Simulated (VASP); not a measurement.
# Lu2MgS4 (Fd-3m) in VASP: electric field gradients with r2SCAN

Aim: the electric field gradients of Lu2MgS4 with r2SCAN.

Everything below comes from runs of VASP 6.6.1. Logs are shortened: lines on timing, memory, paths and dates and some standing lists are left out, and cuts for length are marked.

## (1) The cell of the first run

The structure is cubic, space group Fd-3m (No. 227). Conventional cell: a = 10.931 Å, b = 10.931 Å, c = 10.931 Å, α = 90.00°, β = 90.00°, γ = 90.00°. Within 3.3 Å of Mg (site symmetry -43m) lie 4 S at 2.48 Å. Within 3.5 Å of Lu (site symmetry -3m) lie 6 S at 2.67 Å. Within 3.3 Å of S (site symmetry 3m) lie 1 Mg at 2.48 Å and 3 Lu at 2.67 Å.

## (2) Electric field gradients, r2SCAN

The input, POSCAR:

```
Lu2MgS4
1.0
    0.0000000000      5.4653492910      5.4653492910
    5.4653492910      0.0000000000      5.4653492910
    5.4653492910      5.4653492910      0.0000000000
Mg Lu S
2 4 8
Direct
    0.0000000000      0.0000000000      0.0000000000
    0.2500000000      0.2500000000      0.2500000000
    0.6250000000      0.6250000000      0.6250000000
    0.6250000000      0.6250000000      0.1250000000
    0.6250000000      0.1250000000      0.6250000000
    0.1250000000      0.6250000000      0.6250000000
    0.8570224800      0.3809925067      0.3809925067
    0.8690074933      0.8690074933      0.8690074933
    0.3929775200      0.8690074933      0.8690074933
    0.3809925067      0.3809925067      0.8570224800
    0.3809925067      0.3809925067      0.3809925067
    0.8690074933      0.3929775200      0.8690074933
    0.8690074933      0.8690074933      0.3929775200
    0.3809925067      0.8570224800      0.3809925067
```

The input, INCAR.step1:

```
SYSTEM = Lu2MgS4
ALGO = Normal
EDIFF = 1E-4
ENCUT = 520
GGA = PE
ISMEAR = -1
LASPH = .True.
LCHARG = .False.
LREAL = .False.
LWAVE = .True.
NBANDS = 89
NELM = 100
PREC = Accurate
SIGMA = 0.02
```

The input, INCAR.step2:

```
SYSTEM = Lu2MgS4
ALGO = Normal
EDIFF = 1E-8
ENCUT = 520
ISIF = 2
ISMEAR = -1
ISTART = 1
LASPH = .True.
LCHARG = .False.
LEFG = .True.
LMIXTAU = .True.
LREAL = .False.
LWAVE = .False.
METAGGA = R2SCAN
NBANDS = 89
NELM = 100
PREC = Accurate
SIGMA = 0.02
```

The input, KPOINTS:

```
k-points
0
Gamma
  5 5 5
  0 0 0
```

Potentials or basis: VASP PAW PBE potentials, release 64 (Mg, Lu, S).

Started as:

```bash
$ cat potpaw_PBE.64/Mg/POTCAR potpaw_PBE.64/Lu/POTCAR potpaw_PBE.64/S/POTCAR > POTCAR
$ cp INCAR.step1 INCAR
$ mpirun -np 1 vasp_std > vasp.out
$ cp INCAR.step2 INCAR
$ mpirun -np 1 vasp_std > vasp.out
```

OUTCAR:

```text
SYSTEM = Lu2MgS4
   EDIFF = 1E-8
   ENCUT = 520
   ISIF = 2
   ISMEAR = -1
   ISTART = 1
   LASPH = .True.
   LREAL = .False.
   METAGGA = R2SCAN
   NELM = 100
   PREC = Accurate

 ion  position               nearest neighbor table
   1  0.000  0.000  0.000-   9 2.48  12 2.48  13 2.48   8 2.48
   2  0.250  0.250  0.250-   7 2.48  10 2.48  14 2.48  11 2.48
   3  0.625  0.625  0.625-   7 2.67   9 2.67  10 2.67  12 2.67  13 2.67  14 2.67
   4  0.625  0.625  0.125-   8 2.67  11 2.67   9 2.67   7 2.67  12 2.67  14 2.67
   5  0.625  0.125  0.625-   8 2.67  11 2.67   9 2.67  10 2.67   7 2.67  13 2.67
   6  0.125  0.625  0.625-   8 2.67  11 2.67  10 2.67  12 2.67  13 2.67  14 2.67
   7  0.857  0.381  0.381-   2 2.48   3 2.67   4 2.67   5 2.67
   8  0.869  0.869  0.869-   1 2.48   4 2.67   5 2.67   6 2.67
   9  0.393  0.869  0.869-   1 2.48   3 2.67   4 2.67   5 2.67
  10  0.381  0.381  0.857-   2 2.48   3 2.67   5 2.67   6 2.67
  11  0.381  0.381  0.381-   2 2.48   4 2.67   5 2.67   6 2.67
  12  0.869  0.393  0.869-   1 2.48   3 2.67   4 2.67   6 2.67
  13  0.869  0.869  0.393-   1 2.48   3 2.67   5 2.67   6 2.67
  14  0.381  0.857  0.381-   2 2.48   3 2.67   4 2.67   6 2.67

  LATTYP: Found a face centered cubic cell.
 ALAT       =    10.9306985820

  Lattice vectors:

 A1 = (   0.0000000000,   5.4653492910,   5.4653492910)
 A2 = (   5.4653492910,   0.0000000000,   5.4653492910)
 A3 = (   5.4653492910,   5.4653492910,   0.0000000000)

Analysis of symmetry for initial positions (statically):
=====================================================================
 Subroutine PRICEL returns:
 Original cell was already a primitive cell.

 Routine SETGRP: Setting up the symmetry group for a
 face centered cubic supercell.

 Subroutine GETGRP returns: Found 48 space group operations
 (whereof 24 operations were pure point group operations)
 out of a pool of 48 trial point group operations.

The static configuration has the point symmetry T_d .
 The point group associated with its full space group is O_h .

Analysis of symmetry for dynamics (positions and initial velocities):
=====================================================================
 Subroutine PRICEL returns:
 Original cell was already a primitive cell.

 Routine SETGRP: Setting up the symmetry group for a
 face centered cubic supercell.

 Subroutine GETGRP returns: Found 48 space group operations
 (whereof 24 operations were pure point group operations)
 out of a pool of 48 trial point group operations.

The dynamic configuration has the point symmetry T_d .
 The point group associated with its full space group is O_h .

 Subroutine INISYM returns: Found 48 space group operations
 (whereof 24 operations are pure point group operations),
 and found     1 'primitive' translations

----------------------------------------------------------------------------------------

                                     Primitive cell

  volume of cell :     326.5004

  direct lattice vectors                    reciprocal lattice vectors
     0.000000000  5.465349291  5.465349291    -0.091485461  0.091485461  0.091485461
     5.465349291  0.000000000  5.465349291     0.091485461 -0.091485461  0.091485461
     5.465349291  5.465349291  0.000000000     0.091485461  0.091485461 -0.091485461

  length of vectors
     7.729171090  7.729171090  7.729171090     0.158457467  0.158457467  0.158457467

  position of ions in fractional coordinates (direct lattice)
     0.000000000  0.000000000  0.000000000
     0.250000000  0.250000000  0.250000000
     0.625000000  0.625000000  0.625000000
     0.625000000  0.625000000  0.125000000
     0.625000000  0.125000000  0.625000000
     0.125000000  0.625000000  0.625000000
     0.857022480  0.380992507  0.380992507
     0.869007493  0.869007493  0.869007493
     0.392977520  0.869007493  0.869007493
     0.380992507  0.380992507  0.857022480
     0.380992507  0.380992507  0.380992507
     0.869007493  0.392977520  0.869007493
     0.869007493  0.869007493  0.392977520
[... 110 lines left out ...]
 NGX is ok and might be reduce to    60
   NGX = 29   NGY = 29   NGZ = 29

 number of electron     152.0000034 magnetization

 Free energy of the ion-electron system (eV)
  ---------------------------------------------------
  ext. energy  EPLUGINS =         0.00000000
  ---------------------------------------------------
  free energy    TOTEN  =      -254.74843981 eV

  energy without entropy =     -254.74843981  energy(sigma->0) =     -254.74843981

 E-fermi :   2.2041     XC(G=0): -10.0055

 val. band max:        1.7516233239   @ k =   0.0000   0.0000   0.0000
 cond. band min:       4.0825723172   @ k =   0.0000   0.0000   0.0000
 fundamental gap:      2.3309489932
 Fermi energy:         2.2040670847

 k-point     1 :       0.0000    0.0000    0.0000
  band No.  band energies     occupation
      1     -54.6983      2.00000
      2     -54.6936      2.00000
      3     -54.6936      2.00000
      4     -54.6936      2.00000
      5     -24.9054      2.00000
      6     -24.7990      2.00000
[... 899 lines left out ...]
     87       7.4068      0.00000
     88       7.4566      0.00000
 [bands above 88 left out]

------------------------ aborting loop because EDIFF is reached ----------------------------------------

  FORCE on cell =-STRESS in cart. coord.  units (eV):
  Direction    XX          YY          ZZ          XY          YZ          ZX
  --------------------------------------------------------------------------------------
  -------------------------------------------------------------------------------------
  Total        1.4000645      1.4000645      1.4000645     -0.0000000      0.0000000      0.0000000
  in kB        6.8702869      6.8702869      6.8702869     -0.0000000      0.0000000      0.0000000
  external PRESSURE =       6.8702869 kB  Pullay stress =       0.0000000 kB

 VOLUME and BASIS-vectors are now :
 -----------------------------------------------------------------------------
  energy-cutoff  :      520.00
  volume of cell :      326.50
      direct lattice vectors                 reciprocal lattice vectors
     0.000000000  5.465349291  5.465349291    -0.091485461  0.091485461  0.091485461
     5.465349291  0.000000000  5.465349291     0.091485461 -0.091485461  0.091485461
     5.465349291  5.465349291  0.000000000     0.091485461  0.091485461 -0.091485461

 POSITION                                       TOTAL-FORCE (eV/Angst)
 -----------------------------------------------------------------------------------
      0.00000      0.00000      0.00000        -0.000000      0.000000      0.000000
      2.73267      2.73267      2.73267        -0.000000      0.000000      0.000000
      6.83169      6.83169      6.83169        -0.000000      0.000000      0.000000
      4.09901      4.09901      6.83169        -0.000000      0.000000      0.000000
      4.09901      6.83169      4.09901        -0.000000      0.000000      0.000000
      6.83169      4.09901      4.09901        -0.000000      0.000000      0.000000
      4.16451      6.76618      6.76618        -0.100051      0.100051      0.100051
      9.49886      9.49886      9.49886         0.100051      0.100051      0.100051
      9.49886      6.89719      6.89719         0.100051     -0.100051     -0.100051
      6.76618      6.76618      4.16451         0.100051      0.100051     -0.100051
      4.16451      4.16451      4.16451        -0.100051     -0.100051     -0.100051
      6.89719      9.49886      6.89719        -0.100051      0.100051     -0.100051
      6.89719      6.89719      9.49886        -0.100051     -0.100051      0.100051
      6.76618      4.16451      6.76618         0.100051     -0.100051      0.100051
 -----------------------------------------------------------------------------------
    total drift:                               -0.000000      0.000000      0.000000

  FREE ENERGIE OF THE ION-ELECTRON SYSTEM (eV)
  ---------------------------------------------------
  free  energy   TOTEN  =      -254.7484398117 eV

  energy  without entropy=     -254.7484398117  energy(sigma->0) =     -254.74843981

 Electric field gradients (V/A^2)
---------------------------------------------------------------------
 ion       V_xx      V_yy      V_zz      V_xy      V_xz      V_yz
---------------------------------------------------------------------
   1       0.000     0.000    -0.000     0.000     0.000     0.000
   2       0.000     0.000    -0.000     0.000     0.000     0.000
   3      -0.000    -0.000     0.000    -0.547    -0.547    -0.547
   4       0.000     0.000    -0.000    -0.548     0.547     0.547
   5       0.000    -0.000     0.000     0.547    -0.548     0.547
   6      -0.000     0.000     0.000     0.547     0.547    -0.548
   7      -0.000     0.000     0.000   -12.562   -12.562    12.561
   8      -0.000     0.000    -0.000    12.561    12.561    12.561
   9      -0.000     0.000     0.000   -12.562   -12.562    12.561
  10       0.000     0.000    -0.000    12.561   -12.562   -12.562
  11      -0.000     0.000    -0.000    12.561    12.561    12.561
  12       0.000    -0.000     0.000   -12.562    12.561   -12.562
  13       0.000     0.000    -0.000    12.561   -12.562   -12.562
  14       0.000    -0.000     0.000   -12.562    12.561   -12.562
---------------------------------------------------------------------

 Electric field gradients after diagonalization (V/A^2)
 (convention: |V_zz| > |V_xx| > |V_yy|)
----------------------------------------------------------------------
 ion       V_xx      V_yy      V_zz     asymmetry (V_yy - V_xx)/ V_zz
----------------------------------------------------------------------
   1      -0.000    -0.000     0.000       0.000
   2      -0.000    -0.000     0.000       0.000
   3       0.547     0.547    -1.094       0.000
   4       0.548     0.546    -1.094       0.002
   5       0.548     0.546    -1.094       0.002
   6       0.548     0.546    -1.094       0.002
   7     -12.562   -12.561    25.123       0.000
   8     -12.561   -12.561    25.123       0.000
   9     -12.562   -12.561    25.123       0.000
  10     -12.562   -12.561    25.123       0.000
  11     -12.561   -12.561    25.123       0.000
  12     -12.562   -12.561    25.123       0.000
  13     -12.562   -12.561    25.123       0.000
  14     -12.562   -12.561    25.123       0.000
----------------------------------------------------------------------

           NMR quadrupolar parameters

 Cq : quadrupolar parameter    Cq=e*Q*V_zz/h
 eta: asymmetry parameters     (V_yy - V_xx)/ V_zz
 Q  : nuclear electric quadrupole moment in mb (millibarn)
----------------------------------------------------------------------
 ion       Cq(MHz)       eta       Q (mb)
----------------------------------------------------------------------
   1       0.000       0.000       1.000
   2       0.000       0.000       1.000
   3      -0.003       0.000       1.000
   4      -0.003       0.002       1.000
   5      -0.003       0.002       1.000
   6      -0.003       0.002       1.000
   7       0.061       0.000       1.000
   8       0.061       0.000       1.000
   9       0.061       0.000       1.000
  10       0.061       0.000       1.000
  11       0.061       0.000       1.000
  12       0.061       0.000       1.000
  13       0.061       0.000       1.000
  14       0.061       0.000       1.000
----------------------------------------------------------------------
```

Run time: 29 min. Hardware: 1 thread of Intel Xeon Platinum 8488C (Sapphire Rapids), shared host; peak memory 0.67 GiB.

Results:

| Quantity | Value |
| --- | --- |
| Free energy | -254.7484 eV |
| Pressure | 0.7 GPa |
| Largest force | 0.173 eV/Å |
| Band gap on the k mesh | 2.33 eV |
| Largest electric field gradient by atom | Mg -0.0; Lu -1.1; S +25.1 V/Å² |

Forces on the atoms (eV/Å):
```
Mg   0.000  0.000  0.000
Mg   0.000  0.000  0.000
Lu   0.000  0.000  0.000
Lu   0.000  0.000  0.000
Lu   0.000  0.000  0.000
Lu   0.000  0.000  0.000
S   -0.100  0.100  0.100
S    0.100  0.100  0.100
S    0.100 -0.100 -0.100
S    0.100  0.100 -0.100
S   -0.100 -0.100 -0.100
S   -0.100  0.100 -0.100
S   -0.100 -0.100  0.100
S    0.100 -0.100  0.100
```

Electric field gradients, principal values (V/Å²):
```
atom    least   middle  greatest (by size)
1 Mg    0.000    0.000               0.000
2 Mg    0.000    0.000               0.000
3 Lu    0.547    0.547              -1.094
4 Lu    0.546    0.548              -1.094
5 Lu    0.546    0.548              -1.094
6 Lu    0.546    0.548              -1.094
 7 S  -12.561  -12.562              25.123
 8 S  -12.561  -12.561              25.123
 9 S  -12.561  -12.562              25.123
10 S  -12.561  -12.562              25.123
11 S  -12.561  -12.561              25.123
12 S  -12.561  -12.562              25.123
13 S  -12.561  -12.562              25.123
14 S  -12.561  -12.562              25.123
```

Caveat: without QUAD_EFG the Cq values of the log hold for a quadrupole moment of 1 mb, not for the nuclei; the PAW data sets were made with another functional, which shifts forces and pressure a little; spin-orbit coupling is left out, which moves the levels of the heavy elements; an odd mesh through Γ misses points on the zone boundary, where band edges can lie.
